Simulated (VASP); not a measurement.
# A few sheets of MoS2 in VASP, part 3 of 3

Aim: model a few sheets of MoS2 by a slab and find how far its highest filled level lies below the vacuum.

VASP 6.6.1; LDA, no spin polarisation; plane waves and PAW (S, Mo).

So far. Step 2 (Relaxing the slab): The run ended after 20 ionic steps, 0.102 eV below its first step, once the forces on the free atoms met EDIFFG = -0.03. Step 3 (Vacuum level and density of states): The vacuum level lies 5.47 eV above the Fermi level at the upper face; both faces agree, as the slab has next to no dipole.

## Step 5: Slab, other settings

This step: LDA, no spin polarisation; plane waves and PAW (S, Mo) (VASP 6.6.1).

The run is repeated with some settings moved, to see what they change.

INCAR reads:

```
SYSTEM = MoS2
PREC = Normal
ENCUT = 400
EDIFF = 1E-06
NELM = 120
ISMEAR = 1
SIGMA = 0.3
LREAL = .FALSE.
ALGO = Fast
GGA = CA
NBANDS = 36
LORBIT = 11
LWAVE = .FALSE.
LCHARG = .FALSE.
KPAR = 4
IDIPOL = 3
LDIPOL = .TRUE.
DIPOL = 0.5 0.5 0.5
LVHAR = .TRUE.
LVACPOTAV = .TRUE.
```

POSCAR reads:

```
MoS2
1.0
    3.1710000000      0.0000000000      0.0000000000
   -1.5855000000      2.7461665550      0.0000000000
    0.0000000000      0.0000000000     30.2874916668
S Mo
6 3
Direct
    0.6666666670      0.3333333330      0.7460116613
    0.3333333330      0.6666666670      0.6427384118
    0.0000000000      0.0000000000      0.5516961773
    0.6666666670      0.3333333330      0.4483038227
    0.3333333330      0.6666666670      0.3572615882
    0.0000000000      0.0000000000      0.2539883387
    0.0000000000      0.0000000000      0.6943933197
    0.3333333330      0.6666666670      0.5000000000
    0.6666666670      0.3333333330      0.3056066803
```

KPOINTS reads:

```
Automatic mesh
0
Gamma
2 2 1
0 0 0
```

Potentials, in the order of the species: S and Mo (LDA family, release 64).

Started as:

```sh
> mpirun -np 4 vasp_std
```

Output:

```text
[... set-up lines as in an earlier step ...]
 entering main loop
       N       E                     dE             d eps       ncg     rms          rms(c)
DAV:   1     0.315951734647E+03    0.31595E+03   -0.19555E+04   144   0.102E+03
DAV:   2    -0.398631176480E+02   -0.35581E+03   -0.34307E+03   192   0.230E+02
DAV:   3    -0.726878967570E+02   -0.32825E+02   -0.31852E+02   184   0.758E+01
DAV:   4    -0.741568887338E+02   -0.14690E+01   -0.14380E+01   216   0.163E+01
DAV:   5    -0.741850829811E+02   -0.28194E-01   -0.28085E-01   200   0.228E+00    0.430E+01
RMM:   6    -0.719616746399E+02    0.22234E+01   -0.37189E+01   154   0.204E+01    0.149E+01
RMM:   7    -0.714419155155E+02    0.51976E+00   -0.13471E+01   152   0.144E+01    0.146E+01
RMM:   8    -0.775800040918E+02   -0.61381E+01   -0.87870E+00   165   0.940E+00    0.211E+01
RMM:   9    -0.697034006988E+02    0.78766E+01   -0.25438E+00   154   0.603E+00    0.448E+00
RMM:  10    -0.691974039964E+02    0.50600E+00   -0.10155E+00   164   0.341E+00    0.322E+00
RMM:  11    -0.691111803180E+02    0.86224E-01   -0.18318E-01   170   0.176E+00    0.229E+00
RMM:  12    -0.690903139962E+02    0.20866E-01   -0.66584E-02   184   0.936E-01    0.190E+00
RMM:  13    -0.690776488706E+02    0.12665E-01   -0.30593E-02   170   0.618E-01    0.144E+00
RMM:  14    -0.690598987858E+02    0.17750E-01   -0.46903E-02   191   0.643E-01    0.882E-01
RMM:  15    -0.690587597145E+02    0.11391E-02   -0.33614E-03   184   0.257E-01    0.687E-01
RMM:  16    -0.690528980339E+02    0.58617E-02   -0.14109E-02   185   0.362E-01    0.512E-01
RMM:  17    -0.690522349334E+02    0.66310E-03   -0.17065E-03   200   0.137E-01    0.463E-01
RMM:  18    -0.690525075390E+02   -0.27261E-03   -0.21349E-04   189   0.592E-02    0.487E-01
RMM:  19    -0.690500333305E+02    0.24742E-02   -0.56455E-03   244   0.206E-01    0.215E-01
RMM:  20    -0.690497292124E+02    0.30412E-03   -0.47720E-04   183   0.740E-02    0.155E-01
RMM:  21    -0.690495251759E+02    0.20404E-03   -0.50975E-04   183   0.659E-02    0.855E-02
RMM:  22    -0.690494853598E+02    0.39816E-04   -0.19745E-04   183   0.437E-02    0.409E-02
RMM:  23    -0.690494867383E+02   -0.13785E-05   -0.43328E-05   208   0.219E-02    0.396E-02
RMM:  24    -0.690495035996E+02   -0.16861E-04   -0.19550E-04   207   0.396E-02    0.552E-02
RMM:  25    -0.690495165522E+02   -0.12953E-04   -0.23410E-05   178   0.166E-02    0.724E-02
RMM:  26    -0.690495115152E+02    0.50370E-05   -0.52418E-06   142   0.995E-03    0.839E-02
RMM:  27    -0.690495028852E+02    0.86300E-05   -0.32900E-06   110   0.629E-03    0.736E-02
RMM:  28    -0.690495012516E+02    0.16336E-05   -0.85922E-07    90   0.343E-03    0.699E-02
RMM:  29    -0.690494982692E+02    0.29824E-05   -0.17368E-06    99   0.383E-03    0.660E-02
RMM:  30    -0.690494903113E+02    0.79579E-05   -0.22330E-05   189   0.124E-02    0.285E-02
RMM:  31    -0.690494918848E+02   -0.15734E-05   -0.11380E-05   165   0.104E-02    0.159E-02
RMM:  32    -0.690494936011E+02   -0.17163E-05   -0.13183E-06    90   0.401E-03    0.139E-02
RMM:  33    -0.690494952946E+02   -0.16935E-05   -0.12782E-06    93   0.460E-03    0.862E-03
RMM:  34    -0.690494961828E+02   -0.88822E-06   -0.33401E-07    90   0.257E-03
 [... a notice as in an earlier step ...]

   1 F= -.69049496E+02 E0= -.69034535E+02  d E =-.448830E-01
```

Elapsed: 15 s, on 4 MPI ranks of AMD EPYC 7R43, shared host; peak memory 0.52 GiB; 55 s of CPU time.

Parts of OUTCAR (step 5):

```text
 Found      2 irreducible k-points:

   k-points           NKPTS =      2   k-points in BZ     NKDIM =      2   number of bands    NBANDS=     36

   dimension x,y,z NGX =    16 NGY =   16 NGZ =  150
   dimension x,y,z NGXF=    32 NGYF=   32 NGZF=  300

   ENCUT  =  400.0 eV  29.40 Ry    5.42 a.u.   5.17  5.17 49.39*2*pi/ulx,y,z

   NELECT =      54.0000    total number of electrons

 dipolmoment           0.000000      0.000000      0.000007 electrons x Angstroem

 E-fermi :   1.0987

 k-point     1 :       0.0000    0.0000    0.0000
  band No.  band energies     occupation
    ...
     24       0.6244      2.04788
     25       0.6244      2.04788
     26       1.0304      1.37453
     27       1.1358      0.79248
     28       1.1358      0.79246
     29       1.2393      0.29546
     30       1.2393      0.29545
     31       1.2941      0.11657
     32       1.2941      0.11656
     33       1.3517     -0.00061
    ...

 k-point     2 :       0.5000    0.0000    0.0000
  band No.  band energies     occupation
    ...
     23      -0.5654      2.00000
     24      -0.4823      2.00000
     25      -0.3769      2.00000
     26      -0.1970      2.00000
     27      -0.0719      2.00000
     28       2.4802     -0.00000
     29       2.6365     -0.00000
     30       2.6367     -0.00000
     31       3.1953     -0.00000
     32       3.4187     -0.00000
    ...

  Total       -4.9966715     -4.9966715      1.3327814     -0.0000000      0.0000000      0.0000000
  in kB      -30.3532331    -30.3532331      8.0962343     -0.0000000      0.0000000      0.0000000
  external PRESSURE =     -17.5367439 kB  Pullay stress =       0.0000000 kB

  energy-cutoff  :      400.00
  volume of cell :      263.75
      direct lattice vectors                 reciprocal lattice vectors
     3.171000000  0.000000000  0.000000000     0.315357931  0.182071987  0.000000000
    -1.585500000  2.746166555  0.000000000     0.000000000  0.364143973  0.000000000
     0.000000000  0.000000000 30.287491667     0.000000000  0.000000000  0.033016930

 POSITION                                       TOTAL-FORCE (eV/Angst)
 -----------------------------------------------------------------------------------
      1.58550      0.91539     22.59482         0.000000      0.000000      0.366830
     -0.00000      1.83078     19.46693        -0.000000      0.000000      0.165589
      0.00000      0.00000     16.70949         0.000000     -0.000000     -0.222579
      1.58550      0.91539     13.57800        -0.000000      0.000000      0.222579
     -0.00000      1.83078     10.82056         0.000000      0.000000     -0.165589
      0.00000      0.00000      7.69267        -0.000000     -0.000000     -0.366830
      0.00000      0.00000     21.03143        -0.000000      0.000000     -0.407780
     -0.00000      1.83078     15.14375        -0.000000      0.000000      0.000000
      1.58550      0.91539      9.25606         0.000000      0.000000      0.407780
 -----------------------------------------------------------------------------------
    total drift:                               -0.000001      0.000000      0.000437

  FREE ENERGIE OF THE ION-ELECTRON SYSTEM (eV)
  ---------------------------------------------------
  free  energy   TOTEN  =       -69.0494961828 eV

  energy  without entropy=      -69.0046132303  energy(sigma->0) =      -69.03453520

 vacuum level on the upper side and lower side of the slab         7.028         7.027

 total charge
# of ion       s       p       d       tot
------------------------------------------
    1        1.354   2.319   0.000   3.673
    2        1.352   2.318   0.000   3.670
    3        1.350   2.331   0.000   3.680
    4        1.350   2.331   0.000   3.680
    5        1.352   2.318   0.000   3.670
    6        1.354   2.319   0.000   3.673
    7        0.363   0.610   4.493   5.466
    8        0.361   0.613   4.464   5.438
    9        0.363   0.610   4.493   5.466
--------------------------------------------------
tot          9.199  15.769  13.450  38.418

[... 4 parts as in an earlier step ...]

[... 2 further parts left out ...]
```

Settings moved on purpose: ENCUT = 400, ISMEAR = 1, SIGMA = 0.3 and a k-mesh of 2×2×1 in place of 9×9×1. The run ended without an error; the comparison shows what it cost.

Against the run that it repeats, NBANDS also differs.

The two runs compared:

| quantity | this run | the run it repeats | difference |
| --- | --- | --- | --- |
| energy at zero smearing (eV) | -69.035 | -70.792 | 1.76 |
| free energy (TOTEN) (eV) | -69.049 | -70.794 | 1.74 |
| Fermi energy (eV) | 1.0987 | 1.3874 | -0.289 |
| electronic cycles | 34 | 25 | 9 |

The total energy moves by 195.2 meV an atom.

## Step 6: Results

```json
{
 "work function of the slab": "5.47 eV"
}
```

**Reading.** The work function is 5.47 eV at both faces. The atom that ends on top (S) moved inwards by 0.19 Å, counted from the mean of all atoms. The cell in the plane was kept as given and was not relaxed here.

[Lines on the potential files, build, host, timing and source positions are cut from VASP's logs without a mark.]

[Logs are printed without paths, hosts, clocks, repeated set-up lines and the standing remarks that a program may print on its own settings, such as how far it seeks lower states.]

[Hosts, paths, dates, database ids (printed as entryN), source tags and the programs' standing remarks are cut or masked in the printed files.]

[In band tables of VASP the shares of atoms and orbitals are scaled to a sum of 1 inside the atoms' spheres.]

[Runs that stopped without an error message from VASP are left out.]
